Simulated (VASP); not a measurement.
# ZnFe (Cmmm) in VASP: further runs

Runs on ZnFe. Level: PBEsol. Tasks: single point.

All numbers are computed with VASP 6.6.1; they aren't measurements. Logs are shortened: lines on timing, memory, paths and dates and some standing lists are left out, and cuts for length are marked.

### 1 The cell of the first run

The structure is orthorhombic, space group Cmmm (No. 65). Conventional cell: a = 3.558 Å, b = 3.630 Å, c = 3.870 Å, α = 90.00°, β = 90.00°, γ = 90.00°. Within 3.4 Å of Zn (site symmetry mmm) lie 4 Zn at 2.54 Å and 8 Fe at 2.63 to 2.65 Å. Within 3.4 Å of Fe (site symmetry mmm) lie 4 Fe at 2.54 Å and 8 Zn at 2.63 to 2.65 Å.

### 2 Single point, PBEsol, collinear spin, ferromagnetic start

The input, INCAR:

```
SYSTEM = ZnFe
ALGO = Normal ; EDIFF = 1E-7
ENCUT = 520 ; GGA = PS
ISIF = 2 ; ISMEAR = -1
ISPIN = 2 ; LASPH = .True.
LCHARG = .False. ; LMAXMIX = 4
LORBIT = 11 ; LREAL = .False.
LWAVE = .False. ; MAGMOM = 0 2.4
NBANDS = 21 ; NELM = 150
PREC = Accurate ; SIGMA = 0.1
```

The input, KPOINTS:

```
k-points
0
Gamma
  14 14 9
  0 0 0
```

The input, POSCAR:

```
ZnFe
1.0
    2.5416021500     -0.0254160215      0.0000000000
   -0.0254160215      2.5416021500      0.0000000000
    0.0000000000      0.0000000000      3.8701513400
Zn Fe
1 1
Direct
    0.5000000000      0.5000000000      0.5000000000
    0.0000000000      0.0000000000      0.0000000000
```

Potentials or basis: VASP PAW PBE potentials, release 64 (Zn, Fe).

Started as:

```
cat potpaw_PBE.64/Zn/POTCAR potpaw_PBE.64/Fe/POTCAR > POTCAR
mpirun -np 1 vasp_std > vasp.out
```

OUTCAR:

```text
SYSTEM = ZnFe
   EDIFF = 1E-7
   ENCUT = 520
   GGA = PS
   ISIF = 2
   ISMEAR = -1
   ISPIN = 2
   LASPH = .True.
   LORBIT = 11
   LREAL = .False.
   NELM = 150
   PREC = Accurate

 ion  position               nearest neighbor table
   1  0.500  0.500  0.500-   2 2.63   2 2.63   2 2.63   2 2.63   2 2.65   2 2.65   2 2.65   2 2.65

   2  0.000  0.000  0.000-   1 2.63   1 2.63   1 2.63   1 2.63   1 2.65   1 2.65   1 2.65   1 2.65

  LATTYP: Found a base centered orthorhombic cell.
 ALAT       =     3.5584245484
 B/A-ratio  =     1.0202020202
 C/A-ratio  =     1.0876024733

  Lattice vectors:

 A1 = (   2.5416021500,  -0.0254160215,   0.0000000000)
 A2 = (  -0.0254160215,   2.5416021500,   0.0000000000)
 A3 = (   0.0000000000,   0.0000000000,   3.8701513400)

Analysis of symmetry for initial positions (statically):
=====================================================================
 Subroutine PRICEL returns:
 Original cell was already a primitive cell.

 Routine SETGRP: Setting up the symmetry group for a
 base centered orthorhombic supercell.

 Subroutine GETGRP returns: Found  8 space group operations
 (whereof  8 operations were pure point group operations)
 out of a pool of  8 trial point group operations.

The static configuration has the point symmetry D_2h.

Analysis of symmetry for dynamics (positions and initial velocities):
=====================================================================
 Subroutine PRICEL returns:
 Original cell was already a primitive cell.

 Routine SETGRP: Setting up the symmetry group for a
 base centered orthorhombic supercell.

 Subroutine GETGRP returns: Found  8 space group operations
 (whereof  8 operations were pure point group operations)
 out of a pool of  8 trial point group operations.

The dynamic configuration has the point symmetry D_2h.

Analysis of structural, dynamic, and magnetic symmetry:
=====================================================================
 Subroutine PRICEL returns:
 Original cell was already a primitive cell.

 Routine SETGRP: Setting up the symmetry group for a
 base centered orthorhombic supercell.

 Subroutine GETGRP returns: Found  8 space group operations
 (whereof  8 operations were pure point group operations)
 out of a pool of  8 trial point group operations.

The overall configuration has the point symmetry D_2h.

 Subroutine INISYM returns: Found  8 space group operations
 (whereof  8 operations are pure point group operations),
 and found     1 'primitive' translations

----------------------------------------------------------------------------------------

                                     Primitive cell

  volume of cell :      24.9977

  direct lattice vectors                    reciprocal lattice vectors
     2.541602150 -0.025416022  0.000000000     0.393491959  0.003934920  0.000000000
    -0.025416022  2.541602150  0.000000000     0.003934920  0.393491959  0.000000000
     0.000000000  0.000000000  3.870151340     0.000000000  0.000000000  0.258387828

  length of vectors
     2.541729227  2.541729227  3.870151340     0.393511633  0.393511633  0.258387828

  position of ions in fractional coordinates (direct lattice)
     0.500000000  0.500000000  0.500000000
     0.000000000  0.000000000  0.000000000

  ion indices of the primitive-cell ions
   primitive index   ion index
                 1           1
                 2           2

----------------------------------------------------------------------------------------

 KPOINTS: k-points

Automatic generation of k-mesh.
 Grid dimensions read from file:
 generate k-points for:   14   14    9

 Generating k-lattice:

  Cartesian coordinates                     Fractional coordinates (reciprocal lattice)
     0.028106569  0.000281066  0.000000000     0.071428571  0.000000000  0.000000000
     0.000281066  0.028106569  0.000000000     0.000000000  0.071428571  0.000000000
     0.000000000  0.000000000  0.028709759     0.000000000  0.000000000  0.111111111

  Length of vectors
     0.028107974  0.028107974  0.028709759

  Shift w.r.t. Gamma in fractional coordinates (k-lattice)
     0.000000000  0.000000000  0.000000000

 Subroutine IBZKPT returns following result:
 ===========================================

 Found    285 irreducible k-points:

 Following reciprocal coordinates:
            Coordinates               Weight
  0.000000  0.000000  0.000000      1.000000
  0.071429 -0.000000  0.000000      4.000000
  0.142857 -0.000000  0.000000      4.000000
  0.214286 -0.000000  0.000000      4.000000
  0.285714 -0.000000  0.000000      4.000000
  0.357143 -0.000000  0.000000      4.000000
[... 16 lines left out ...]
  0.214286  0.142857  0.000000      4.000000
  0.285714  0.142857  0.000000      4.000000
 [... further k-points ...]
   k-points           NKPTS =    285   k-points in BZ     NKDIM =    285   number of bands    NBANDS=     21
   number of dos      NEDOS =    301   number of ions     NIONS =      2
   total plane-waves  NPLWV =  12000
   dimension x,y,z NGX =    20 NGY =   20 NGZ =   30
   dimension x,y,z NGXF=    40 NGYF=   40 NGZF=   60
   ions per type =               1   1
   NGX,Y,Z   is equivalent  to a cutoff of  13.08, 13.08, 12.89 a.u.
   NGXF,Y,Z  is equivalent  to a cutoff of  26.16, 26.16, 25.77 a.u.
 SYSTEM =  ZnFe
   PREC   = accura    normal or accurate (medium, high low for compatibility)
   ISTART =      0    job   : 0-new  1-cont  2-samecut
   ICHARG =      2    charge: 1-file 2-atom 10-const
   ISPIN  =      2    spin polarized calculation?
   LNONCOLLINEAR =      F non collinear calculations
   LSORBIT =      F    spin-orbit coupling
   LASPH  =      T    aspherical Exc in radial PAW
   ENCUT  =  520.0 eV  38.22 Ry    6.18 a.u.   4.73  4.73  7.20*2*pi/ulx,y,z
   NELM   =    150;   NELMIN=  2; NELMDL= -5     # of ELM steps
   EDIFF  = 0.1E-06   stopping-criterion for ELM
   LREAL  =      F    real-space projection
   EDIFFG = 0.1E-05   stopping-criterion for IOM
   NSW    =      0    number of steps for IOM
   IBRION =     -1    ionic relax: 0-MD 1-quasi-New 2-CG
   NFREE  =      0    steps in history (QN), initial steepest desc. (CG)
   ISIF   =      2    stress and relaxation
   ISYM   =      2    0-nonsym 1-usesym 2-fastsym
   POTIM  = 0.5000    time-step for ionic-motion
   TEBEG  =    0.0;   TEEND  =   0.0 temperature during run
   PSTRESS=    0.0 pullay stress
   NELECT =      20.0000    total number of electrons
   NUPDOWN=      -1.0000    fix difference up-down
   EMIN   =  10.00;   EMAX   =-10.00  energy-range for DOS
   EFERMI =   0.00;   METHOD = LEGACY
   ISMEAR =    -1;   SIGMA  =   0.10  broadening in eV -4-tet -1-fermi 0-gaus
   EFERMI_NEDOS =   21; number of points for ismear=-14 and -15
   IALGO  =     38    algorithm
   IMIX   =      4    mixing-type and parameters
     AMIX     =   0.40;   BMIX     =  1.00
     AMIX_MAG =   1.60;   BMIX_MAG =  1.00
  volume/ion in A,a.u.               =      12.50        84.35
  Fermi-wavevector in a.u.,A,eV,Ry     =   1.519795  2.871996 31.426412  2.309776
  Thomas-Fermi vector in A             =   2.628732
   LORBIT       =     11    0 simple, 1 ext, 2 COOP (PROOUT), +10 PAW based schemes
   GGA     = PS    functional components
   LHFCALC =     F    Hartree Fock is set to
   AEXX    =    0.0000 exact exchange contribution
   IVDW    =     0    specifies the selected vdW correction
   LEPSILON=     F    determine dielectric tensor
   LRPA    =     F    only Hartree local field effects (RPA)
 spin polarized calculation
  energy-cutoff  :      520.00
  volume of cell :       25.00
 maximum number of plane-waves:       686
   NGX =  9   NGY =  9   NGZ = 15

 number of electron      19.9999987 magnetization       2.3229668

 Free energy of the ion-electron system (eV)
  ---------------------------------------------------
  ext. energy  EPLUGINS =         0.00000000
  ---------------------------------------------------
  free energy    TOTEN  =       -10.52130174 eV

  energy without entropy =      -10.48818771  energy(sigma->0) =      -10.50474473

 E-fermi :   4.4745     XC(G=0): -12.7497

 val. band max:        4.4714995167   @ k =   0.3571   0.3571   0.2222
 cond. band min:       4.4788038087   @ k =   0.2857   0.2857   0.4444
 fundamental gap:      0.0073042921
 Fermi energy:         4.4744967994

 spin component 1

 k-point     1 :       0.0000    0.0000    0.0000
  band No.  band energies     occupation
      1      -5.6365      1.00000
      2      -3.5676      1.00000
      3      -3.3615      1.00000
      4      -2.4697      1.00000
      5      -2.4413      1.00000
      6      -2.1987      1.00000
[... 13 lines left out ...]
     20      28.2913      0.00000
     21      28.4170      0.00000
[... 529 lines left out ...]
 k-point    24 :       0.2857    0.1429    0.0000
  band No.  band energies     occupation
      1      -3.5228      1.00000
      2      -3.0344      1.00000
      3      -2.9064      1.00000
      4      -2.8578      1.00000
      5      -2.5584      1.00000
      6      -2.2817      1.00000
[... 13 lines left out ...]
     20      27.4732      0.00000
     21      28.8454      0.00000

 [... further k-points ...]

 spin component 2

 k-point     1 :       0.0000    0.0000    0.0000
  band No.  band energies     occupation
      1      -5.5733      1.00000
      2      -3.5824      1.00000
      3      -3.3336      1.00000
      4      -2.4371      1.00000
      5      -2.4129      1.00000
      6      -2.1871      1.00000
[... 13 lines left out ...]
     20      28.6688      0.00000
     21      28.8416      0.00000
[... 529 lines left out ...]
 k-point    24 :       0.2857    0.1429    0.0000
  band No.  band energies     occupation
      1      -3.4858      1.00000
      2      -3.0124      1.00000
      3      -2.8853      1.00000
      4      -2.8530      1.00000
      5      -2.5281      1.00000
      6      -2.2562      1.00000
[... 13 lines left out ...]
     20      27.7746      0.00000
     21      29.1192      0.00000

 [... further k-points ...]

------------------------ aborting loop because EDIFF is reached ----------------------------------------

  FORCE on cell =-STRESS in cart. coord.  units (eV):
  Direction    XX          YY          ZZ          XY          YZ          ZX
  --------------------------------------------------------------------------------------
  -------------------------------------------------------------------------------------
  Total       -0.6910771     -0.6910771     -0.9236739      0.0305594      0.0000000      0.0000000
  in kB      -44.2932393    -44.2932393    -59.2010757      1.9586436      0.0000000      0.0000000
  external PRESSURE =     -49.2625181 kB  Pullay stress =       0.0000000 kB

 VOLUME and BASIS-vectors are now :
 -----------------------------------------------------------------------------
  energy-cutoff  :      520.00
  volume of cell :       25.00
      direct lattice vectors                 reciprocal lattice vectors
     2.541602150 -0.025416022  0.000000000     0.393491959  0.003934920  0.000000000
    -0.025416022  2.541602150  0.000000000     0.003934920  0.393491959  0.000000000
     0.000000000  0.000000000  3.870151340     0.000000000  0.000000000  0.258387828

 POSITION                                       TOTAL-FORCE (eV/Angst)
 -----------------------------------------------------------------------------------
      1.25809      1.25809      1.93508        -0.000000      0.000000      0.000000
      0.00000      0.00000      0.00000         0.000000      0.000000      0.000000
 -----------------------------------------------------------------------------------
    total drift:                               -0.000000      0.000000      0.000000

  FREE ENERGIE OF THE ION-ELECTRON SYSTEM (eV)
  ---------------------------------------------------
  free  energy   TOTEN  =       -10.5213017406 eV

  energy  without entropy=      -10.4881877123  energy(sigma->0) =      -10.50474473

 total charge

# of ion       s       p       d       tot
------------------------------------------
    1        0.626   0.597   9.730  10.952
    2        0.419   0.448   6.237   7.104
--------------------------------------------------
tot          1.045   1.044  15.967  18.056

 magnetization (x)

# of ion       s       p       d       tot
------------------------------------------
    1       -0.019  -0.060   0.018  -0.062
    2        0.013   0.003   2.373   2.388
--------------------------------------------------
tot         -0.007  -0.057   2.390   2.327
```

It took 2.4 min on 1 thread of AMD EPYC 9R45 (Zen 5), shared host; peak memory 0.3 GiB.

What came out:

```yaml
Free_energy: -10.5213 eV
Pressure: -4.9 GPa
Net_moment: 2.32 μB per cell
Site_moments: Zn -0.06; Fe +2.39 μB
Valence_electrons_inside_the_program's_atomic_spheres: Zn 10.95; Fe 7.10
```

Caveat: the cell stands under tension; the PAW data sets were made with another functional, which shifts forces and pressure a little.

### 3 Single point, PBEsol, collinear spin, ferromagnetic start

The input, INCAR:

```
PREC     = Accurate       # precision mode
ENCUT    = 520            # plane-wave cutoff, eV
EDIFF    = 1E-6           # SCF threshold, eV
ISMEAR   = -1             # smearing method
SIGMA    = 0.1            # smearing width, eV
LREAL    = F              # projectors in reciprocal space
LASPH    = T              # aspherical terms in the spheres
NELM     = 150            # most SCF steps
ALGO     = Normal         # electronic algorithm
ISIF     = 2              # what is computed and relaxed
LWAVE    = F              # write WAVECAR
LCHARG   = F              # write CHGCAR
ISPIN    = 2              # spin polarisation
MAGMOM   = 0 2.4          # initial moments
LORBIT   = 11             # projections on sites
LMAXMIX  = 4              # l up to which the mixer works
GGA      = PS             # functional
NBANDS   = 21             # bands
```

The input, KPOINTS:

```
regular mesh
0
Gamma
  14 14 9
```

The input, POSCAR:

```
ZnFe
1.0
    2.5416021500     -0.0127080107      0.0000000000
   -0.0127080107      2.5416021500      0.0000000000
    0.0000000000      0.0000000000      3.8701513400
Zn Fe
1 1
Direct
    0.5000000000      0.5000000000      0.5000000000
    0.0000000000      0.0000000000      0.0000000000
```

Potentials or basis: VASP PAW PBE potentials, release 64 (Zn, Fe).

Started as:

```
cat potpaw_PBE.64/Zn/POTCAR potpaw_PBE.64/Fe/POTCAR > POTCAR
mpirun -np 1 vasp_std > vasp.out
```

Run time: 2.3 min. Hardware: 1 thread of AMD EPYC 9R45 (Zen 5), shared host; peak memory 0.29 GiB.

The run converged. Its results:

```
Free energy                                           : -10.5215 eV
Pressure                                              : -4.9 GPa
Net moment                                            : 2.32 μB per cell
Site moments                                          : Zn -0.06; Fe +2.39 μB
Valence electrons inside the program's atomic spheres : Zn 10.95; Fe 7.10
```

Stress tensor (GPa, compression positive):
```
-4.40  0.10  0.00
 0.10 -4.40  0.00
 0.00  0.00 -5.94
```

Levels at points of the mesh, in eV from the Fermi level:
Spin up:
| k point | band 9 | band 10 | band 11 | band 12 | band 13 | band 14 |
| --- | --- | --- | --- | --- | --- | --- |
| (0.00, 0.00, 0.00) | -1.44 | -1.43 | -1.10 | -0.42 | 5.03 | 12.64 |
| (0.50, 0.00, 0.00) | -3.02 | -2.01 | -1.39 | 0.80 | 7.72 | 7.88 |
| (0.50, 0.50, 0.00) | -1.64 | 0.05 | 0.83 | 1.04 | 5.87 | 7.08 |
Spin down:
| k point | band 6 | band 7 | band 8 | band 9 | band 10 | band 11 | band 12 | band 13 |
| --- | --- | --- | --- | --- | --- | --- | --- | --- |
| (0.00, 0.00, 0.00) | -6.66 | -1.85 | -1.73 | -0.30 | 1.02 | 1.04 | 1.87 | 5.97 |
| (0.50, 0.00, 0.00) | -4.50 | -3.13 | -1.95 | -1.28 | 0.75 | 1.12 | 2.67 | 8.00 |
| (0.50, 0.50, 0.00) | -2.36 | -0.27 | -0.25 | 0.30 | 0.87 | 1.09 | 2.09 | 6.68 |

Caveat: the cell stands under tension; the PAW data sets were made with another functional, which shifts forces and pressure a little.
